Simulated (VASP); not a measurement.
# Ti6Tl2Cl in VASP: further runs

Runs on Ti6Tl2Cl. Level: PBE+D3(BJ). Tasks: single point.

All numbers are computed with VASP 6.6.1; they aren't measurements. Logs are shortened: lines on timing, memory, paths and dates and some standing lists are left out, and cuts for length are marked.

### Step 1. The cell of the first run

The cell holds a slab with vacuum, 9 atoms: a = 5.197 Å, b = 5.197 Å, c = 21.694 Å, α = 90.00°, β = 90.00°, γ = 66.30°.

### Step 2. Single point, PBE+D3(BJ)

INCAR

```
ALGO = Normal
DIPOL = 0.5 0.5 0.307
EDIFF = 1E-6
ENCUT = 400
GGA = PE
GGA_COMPAT = F
IDIPOL = 3
ISIF = 2
ISMEAR = 0
IVDW = 12
LASPH = T
LCHARG = T
LDIPOL = T
LELF = T
LREAL = F
LVACPOTAV = T
LVHAR = T
LWAVE = F
NBANDS = 62
NELM = 120
NELMDL = -8
PREC = Accurate
SIGMA = 0.1
```

KPOINTS

```
k-points
0
Gamma
  6 6 1
```

POSCAR

```
Ti6Tl2Cl
1.0
    5.1968313800      0.0000000000      0.0000000000
    2.0890129123      4.7584746973      0.0000000000
    0.0000000000      0.0000000000     21.6944470213
Ti Tl Cl
6 2 1
Direct
    0.5000000000      0.0000000000      0.1843789794
    0.0000000000      0.5000000000      0.1843789794
    0.0000000000      0.0000000000      0.2498732872
    0.0000000000      0.5000000000      0.3139757676
    0.5000000000      0.0000000000      0.3139757676
    0.5000000000      0.5000000000      0.3803173935
    0.5000000000      0.5000000000      0.2498732872
    0.0000000000      0.0000000000      0.3869398936
    0.1666666667      0.3333333333      0.5021767557
```

Potentials or basis: VASP PAW PBE potentials, release 64 (Ti_sv, Tl_d, Cl).

The run is started by

```
cat potpaw_PBE.64/Ti_sv/POTCAR potpaw_PBE.64/Tl_d/POTCAR potpaw_PBE.64/Cl/POTCAR > POTCAR
mpirun -np 1 vasp_std > vasp.out
```

OUTCAR:

```text
EDIFF = 1E-6
   ENCUT = 400
   GGA = PE
   ISIF = 2
   ISMEAR = 0
   IVDW = 12
   LASPH = T
   LREAL = F
   NELM = 120
   NELMDL = -8
   PREC = Accurate
 IVDW          = 12

 ion  position               nearest neighbor table
   1  0.500  0.000  0.184-   5 2.81   2 2.84   2 2.84   7 2.96   7 2.96
   2  0.000  0.500  0.184-   4 2.81   1 2.84   1 2.84   7 2.96   7 2.96
   3  0.000  0.000  0.250-   7 2.84   7 2.84   8 2.97
   4  0.000  0.500  0.314-   2 2.81   5 2.84   5 2.84   7 2.95   7 2.95   8 3.04   8 3.04
   5  0.500  0.000  0.314-   1 2.81   4 2.84   4 2.84   7 2.95   7 2.95   8 3.04   8 3.04
   6  0.500  0.500  0.380-   7 2.83   8 2.85   8 2.85
   7  0.500  0.500  0.250-   6 2.83   3 2.84   3 2.84   4 2.95   4 2.95   5 2.95   5 2.95   2 2.96
                             2 2.96   1 2.96   1 2.96   8 4.11   8 4.11
   8  0.000  0.000  0.387-   6 2.85   6 2.85   3 2.97   5 3.04   5 3.04   4 3.04   4 3.04   9 3.35
                             7 4.11   7 4.11
   9  0.167  0.333  0.502-   8 3.35

  LATTYP: Found a base centered orthorhombic cell.
 ALAT       =     5.6834511587
 B/A-ratio  =     1.5311301952
 C/A-ratio  =     3.8171256189

  Lattice vectors:

 A1 = (  -2.0890129123,  -4.7584746973,   0.0000000000)
 A2 = (   5.1968313800,   0.0000000000,   0.0000000000)
 A3 = (   0.0000000000,   0.0000000000,  21.6944470213)

Analysis of symmetry for initial positions (statically):
=====================================================================
 Subroutine PRICEL returns:
 Original cell was already a primitive cell.

 Routine SETGRP: Setting up the symmetry group for a
 base centered orthorhombic supercell.

 Subroutine GETGRP returns: Found  1 space group operations
 (whereof  1 operations were pure point group operations)
 out of a pool of  8 trial point group operations.

The static configuration has the point symmetry C_1 .

Analysis of symmetry for dynamics (positions and initial velocities):
=====================================================================
 Subroutine PRICEL returns:
 Original cell was already a primitive cell.

 Routine SETGRP: Setting up the symmetry group for a
 base centered orthorhombic supercell.

 Subroutine GETGRP returns: Found  1 space group operations
 (whereof  1 operations were pure point group operations)
 out of a pool of  8 trial point group operations.

The dynamic configuration has the point symmetry C_1 .

 Subroutine INISYM returns: Found  1 space group operations
 (whereof  1 operations are pure point group operations),
 and found     1 'primitive' translations

----------------------------------------------------------------------------------------

                                     Primitive cell

  volume of cell :     536.4818

  direct lattice vectors                    reciprocal lattice vectors
     5.196831380  0.000000000  0.000000000     0.192424946 -0.084476271  0.000000000
     2.089012912  4.758474697  0.000000000     0.000000000  0.210151375  0.000000000
     0.000000000  0.000000000 21.694447021     0.000000000  0.000000000  0.046094745

  length of vectors
     5.196831380  5.196831380 21.694447021     0.210151375  0.210151375  0.046094745

  position of ions in fractional coordinates (direct lattice)
     0.500000000  0.000000000  0.184378979
     0.000000000  0.500000000  0.184378979
     0.000000000  0.000000000  0.249873287
     0.000000000  0.500000000  0.313975768
     0.500000000  0.000000000  0.313975768
     0.500000000  0.500000000  0.380317394
     0.500000000  0.500000000  0.249873287
     0.000000000  0.000000000  0.386939894
     0.166666667  0.333333333  0.502176756

  ion indices of the primitive-cell ions
   primitive index   ion index
                 1           1
                 2           2
                 3           3
                 4           4
                 5           5
                 6           6
                 7           7
                 8           8
                 9           9

----------------------------------------------------------------------------------------

 KPOINTS: k-points

Automatic generation of k-mesh.
 Grid dimensions read from file:
 generate k-points for:    6    6    1

 Generating k-lattice:

  Cartesian coordinates                     Fractional coordinates (reciprocal lattice)
     0.032070824 -0.014079378  0.000000000     0.166666667  0.000000000  0.000000000
     0.000000000  0.035025229  0.000000000     0.000000000  0.166666667  0.000000000
     0.000000000  0.000000000  0.046094745     0.000000000  0.000000000  1.000000000

  Length of vectors
     0.035025229  0.035025229  0.046094745

  Shift w.r.t. Gamma in fractional coordinates (k-lattice)
     0.000000000  0.000000000  0.000000000

 Subroutine IBZKPT returns following result:
 ===========================================

 Found     20 irreducible k-points:

 Following reciprocal coordinates:
            Coordinates               Weight
  0.000000  0.000000  0.000000      1.000000
  0.166667 -0.000000  0.000000      2.000000
  0.000000 -0.166667  0.000000      2.000000
  0.333333 -0.000000  0.000000      2.000000
  0.000000 -0.333333  0.000000      2.000000
  0.500000 -0.000000  0.000000      1.000000
[... 12 lines left out ...]
 -0.333333  0.333333  0.000000      2.000000
  0.500000  0.500000  0.000000      1.000000
   k-points           NKPTS =     20   k-points in BZ     NKDIM =     20   number of bands    NBANDS=     62
   number of dos      NEDOS =    301   number of ions     NIONS =      9
   total plane-waves  NPLWV = 186624
   dimension x,y,z NGX =    36 NGY =   36 NGZ =  144
   dimension x,y,z NGXF=    72 NGYF=   72 NGZF=  288
   ions per type =               6   2   1
   NGX,Y,Z   is equivalent  to a cutoff of  11.52, 11.52, 11.03 a.u.
   NGXF,Y,Z  is equivalent  to a cutoff of  23.03, 23.03, 22.07 a.u.
 SYSTEM =  unknown system
   PREC   = accura    normal or accurate (medium, high low for compatibility)
   ISTART =      0    job   : 0-new  1-cont  2-samecut
   ICHARG =      2    charge: 1-file 2-atom 10-const
   ISPIN  =      1    spin polarized calculation?
   LNONCOLLINEAR =      F non collinear calculations
   LSORBIT =      F    spin-orbit coupling
   LASPH  =      T    aspherical Exc in radial PAW
   ENCUT  =  400.0 eV  29.40 Ry    5.42 a.u.   8.47  8.47 35.38*2*pi/ulx,y,z
   NELM   =    120;   NELMIN=  2; NELMDL= -8     # of ELM steps
   EDIFF  = 0.1E-05   stopping-criterion for ELM
   LREAL  =      F    real-space projection
   EDIFFG = 0.1E-04   stopping-criterion for IOM
   NSW    =      0    number of steps for IOM
   IBRION =     -1    ionic relax: 0-MD 1-quasi-New 2-CG
   NFREE  =      0    steps in history (QN), initial steepest desc. (CG)
   ISIF   =      2    stress and relaxation
   ISYM   =      2    0-nonsym 1-usesym 2-fastsym
   POTIM  = 0.5000    time-step for ionic-motion
   TEBEG  =    0.0;   TEEND  =   0.0 temperature during run
   PSTRESS=    0.0 pullay stress
   NELECT =     105.0000    total number of electrons
   NUPDOWN=      -1.0000    fix difference up-down
   EMIN   =  10.00;   EMAX   =-10.00  energy-range for DOS
   EFERMI =   0.00;   METHOD = LEGACY
   ISMEAR =     0;   SIGMA  =   0.10  broadening in eV -4-tet -1-fermi 0-gaus
   EFERMI_NEDOS =   21; number of points for ismear=-14 and -15
   IALGO  =     38    algorithm
   IMIX   =      4    mixing-type and parameters
     AMIX     =   0.40;   BMIX     =  1.00
     AMIX_MAG =   1.60;   BMIX_MAG =  1.00
  volume/ion in A,a.u.               =      59.61       402.26
  Fermi-wavevector in a.u.,A,eV,Ry     =   0.950502  1.796188 12.292233  0.903454
  Thomas-Fermi vector in A             =   2.078885
   LORBIT       =      0    0 simple, 1 ext, 2 COOP (PROOUT), +10 PAW based schemes
   GGA     = PE    functional components
   LHFCALC =     F    Hartree Fock is set to
   AEXX    =    0.0000 exact exchange contribution
   IVDW    =    12    specifies the selected vdW correction
   LEPSILON=     F    determine dielectric tensor
   LRPA    =     F    only Hartree local field effects (RPA)
 non-spin polarized calculation
 Gauss-broadening in eV      SIGMA  =   0.10
  energy-cutoff  :      400.00
  volume of cell :      536.48
 maximum number of plane-waves:      9821
 NGX is ok and might be reduce to    36
   NGX = 17   NGY = 17   NGZ = 71

 dipolmoment           0.000000      0.000000     -0.120344 electrons x Angstroem

 number of electron     104.9999978 magnetization

 dipolmoment           0.000000      0.000000      0.573507 electrons x Angstroem

 Free energy of the ion-electron system (eV)
  ---------------------------------------------------
  ext. energy  EPLUGINS =         0.00000000
  ---------------------------------------------------
  free energy    TOTEN  =       -48.17022493 eV

  energy without entropy =      -48.11847136  energy(sigma->0) =      -48.14434815

 E-fermi :  -0.9943     XC(G=0):  -4.5757

 val. band max:       -0.9951683932   @ k =   0.1667  -0.0000   0.0000
 cond. band min:      -0.9936105227   @ k =   0.0000  -0.1667   0.0000
 fundamental gap:      0.0015578705
 Fermi energy:        -0.9942998812

 k-point     1 :       0.0000    0.0000    0.0000
  band No.  band energies     occupation
      1     -58.1855      2.00000
      2     -58.0899      2.00000
      3     -58.0364      2.00000
      4     -57.7448      2.00000
      5     -57.6860      2.00000
      6     -57.6409      2.00000
[... 54 lines left out ...]
     61      -0.0063      0.00000
     62       0.4701      0.00000

 k-point     2 :       0.1667   -0.0000    0.0000
  band No.  band energies     occupation
      1     -58.1853      2.00000
      2     -58.0862      2.00000
      3     -58.0399      2.00000
      4     -57.7433      2.00000
      5     -57.6843      2.00000
      6     -57.6442      2.00000
[... 54 lines left out ...]
     61       0.0264      0.00000
     62       0.3775      0.00000

 k-point     3 :       0.0000   -0.1667    0.0000
  band No.  band energies     occupation
      1     -58.1853      2.00000
      2     -58.0862      2.00000
      3     -58.0398      2.00000
      4     -57.7431      2.00000
      5     -57.6849      2.00000
      6     -57.6439      2.00000
[... 1094 lines left out ...]
     61       0.0996      0.00000
     62       0.1717      0.00000

 k-point    20 :       0.5000    0.5000    0.0000
  band No.  band energies     occupation
      1     -58.1843      2.00000
      2     -58.0881      2.00000
      3     -58.0362      2.00000
      4     -57.7348      2.00000
      5     -57.6979      2.00000
      6     -57.6410      2.00000
[... 54 lines left out ...]
     61       0.2337      0.00000
     62       0.4154      0.00000

------------------------ aborting loop because EDIFF is reached ----------------------------------------

 Edisp (eV)   -2.88899

 E8    (eV) :    -1.4550

  FORCE on cell =-STRESS in cart. coord.  units (eV):
  Direction    XX          YY          ZZ          XY          YZ          ZX
  --------------------------------------------------------------------------------------
  -------------------------------------------------------------------------------------
  Total      -8.60550    -4.75196    -6.72451    -3.88424    -0.02346     0.17346
  in kB     -25.69992   -14.19151   -20.08243   -11.60011    -0.07007     0.51802
  external pressure =      -19.99 kB  Pullay stress =        0.00 kB

 VOLUME and BASIS-vectors are now :
 -----------------------------------------------------------------------------
  energy-cutoff  :      400.00
  volume of cell :      536.48
      direct lattice vectors                 reciprocal lattice vectors
     5.196831380  0.000000000  0.000000000     0.192424946 -0.084476271  0.000000000
     2.089012912  4.758474697  0.000000000     0.000000000  0.210151375  0.000000000
     0.000000000  0.000000000 21.694447021     0.000000000  0.000000000  0.046094745

 POSITION                                       TOTAL-FORCE (eV/Angst)
 -----------------------------------------------------------------------------------
      2.59842      0.00000      4.00000        -0.020997      0.025574      0.716576
      1.04451      2.37924      4.00000         0.010615     -0.029629      0.714566
      0.00000      0.00000      5.42086         0.025860      0.017488     -0.273996
      1.04451      2.37924      6.81153         0.077353      0.090380     -0.100530
      2.59842      0.00000      6.81153         0.119407      0.022775     -0.171014
      3.64292      2.37924      8.25078        -0.470115     -0.279114      1.185516
      3.64292      2.37924      5.42086        -0.002556     -0.000075     -0.931081
      0.00000      0.00000      8.39445         0.083829      0.092592      0.366214
      1.56248      1.58616     10.89445         0.176603      0.060009     -1.506252
 -----------------------------------------------------------------------------------
    total drift:                               -0.000026      0.000003      0.001188

  FREE ENERGIE OF THE ION-ELECTRON SYSTEM (eV)
  ---------------------------------------------------
  free  energy   TOTEN  =       -51.0592169309 eV

  energy  without entropy=      -51.0074633565  energy(sigma->0) =      -51.03334014

 vacuum level on the upper side and lower side of the slab         6.438         2.241
```

Run time: 13 min. Hardware: 1 thread of Intel Xeon 6975P-C (Granite Rapids), shared host; peak memory 0.64 GiB.

Results:

```yaml
Free_energy: -51.0592 eV
Largest_force: 1.518 eV/Å
Band_gap_on_the_k_mesh: zero (an odd number of electrons rules out a gap without spin polarisation)
Dispersion_energy_per_atom: -0.321 eV
```

Forces on the atoms (eV/Å):
```
Ti  -0.021  0.026  0.717
Ti   0.011 -0.030  0.715
Ti   0.026  0.017 -0.274
Ti   0.077  0.090 -0.101
Ti   0.119  0.023 -0.171
Ti  -0.470 -0.279  1.186
Tl  -0.003  0.000 -0.931
Tl   0.084  0.093  0.366
Cl   0.177  0.060 -1.506
```

Caveat: spin-orbit coupling is left out, which moves the levels of the heavy elements; an odd number of electrons without spin polarisation forces a metal; a magnetic or distorted state may lie lower.

### Step 3. Single point, PBE+D3(BJ)

INCAR

```
SYSTEM = Ti6Tl2Cl
  PREC = Accurate
  ENCUT = 400
  EDIFF = 1E-6
  ISMEAR = 0
  SIGMA = 0.1
  LREAL = .FALSE.
  LASPH = .TRUE.
  NELM = 120
  ALGO = Normal
  ISIF = 2
  LWAVE = .FALSE.
  LCHARG = .TRUE.
  LDIPOL = .TRUE.
  IDIPOL = 3
  DIPOL = 0.5 0.5 0.307
  GGA = PE
  IVDW = 12
  LELF = .TRUE.
  LVHAR = .TRUE.
  LVACPOTAV = .TRUE.
  NBANDS = 62
  GGA_COMPAT = .FALSE.
  NELMDL = -8
```

KPOINTS

```
Automatic mesh
0
G
  6 6 1
  0 0 0
```

POSCAR: that of step 2 with these lines changed.

```diff
@@ -16,2 +16,2 @@
     0.0000000000      0.0000000000      0.3869398936
-    0.1666666667      0.3333333333      0.5021767557
+    0.1666666667      0.6666666667      0.5021767557
```

Potentials or basis: VASP PAW PBE potentials, release 64 (Ti_sv, Tl_d, Cl).

The run is started by

```
cat potpaw_PBE.64/Ti_sv/POTCAR potpaw_PBE.64/Tl_d/POTCAR potpaw_PBE.64/Cl/POTCAR > POTCAR
mpirun -np 1 vasp_std > vasp.out
```

Run time: 13 min. Hardware: 1 thread of Intel Xeon 6975P-C (Granite Rapids), shared host; peak memory 0.64 GiB.

It converged, with:

```yaml
Free_energy: -51.6908 eV
Largest_force: 1.954 eV/Å
Band_gap_on_the_k_mesh: zero (an odd number of electrons rules out a gap without spin polarisation)
Dispersion_energy_per_atom: -0.320 eV
```

Forces on the atoms (eV/Å):
```
Ti  -0.001 -0.028  0.744
Ti   0.004  0.023  0.758
Ti   0.018 -0.023 -0.185
Ti  -0.084 -0.097 -0.286
Ti   0.031  0.010 -0.265
Ti  -0.552  0.192  1.622
Tl   0.023 -0.030 -0.927
Tl  -0.044 -0.002  0.395
Cl   0.604 -0.044 -1.857
```

Levels at points of the mesh, in eV from the Fermi level:
```tsv
k point	band 48	band 49	band 50	band 51	band 52	band 53	band 54	band 55	band 56	band 57
(0.00, 0.00, 0.00)	-0.76	-0.66	-0.56	-0.32	-0.03	0.14	0.24	0.28	0.31	0.69
(0.50, 0.00, 0.00)	-0.79	-0.51	-0.37	-0.26	-0.14	0.04	0.20	0.21	0.37	0.57
(0.00, 0.50, 0.00)	-0.76	-0.51	-0.38	-0.28	-0.20	0.04	0.19	0.21	0.36	0.57
(0.50, 0.50, 0.00)	-0.58	-0.53	-0.52	-0.44	-0.06	0.06	0.16	0.19	0.39	0.48
```

Caveat: spin-orbit coupling is left out, which moves the levels of the heavy elements; an odd number of electrons without spin polarisation forces a metal; a magnetic or distorted state may lie lower.
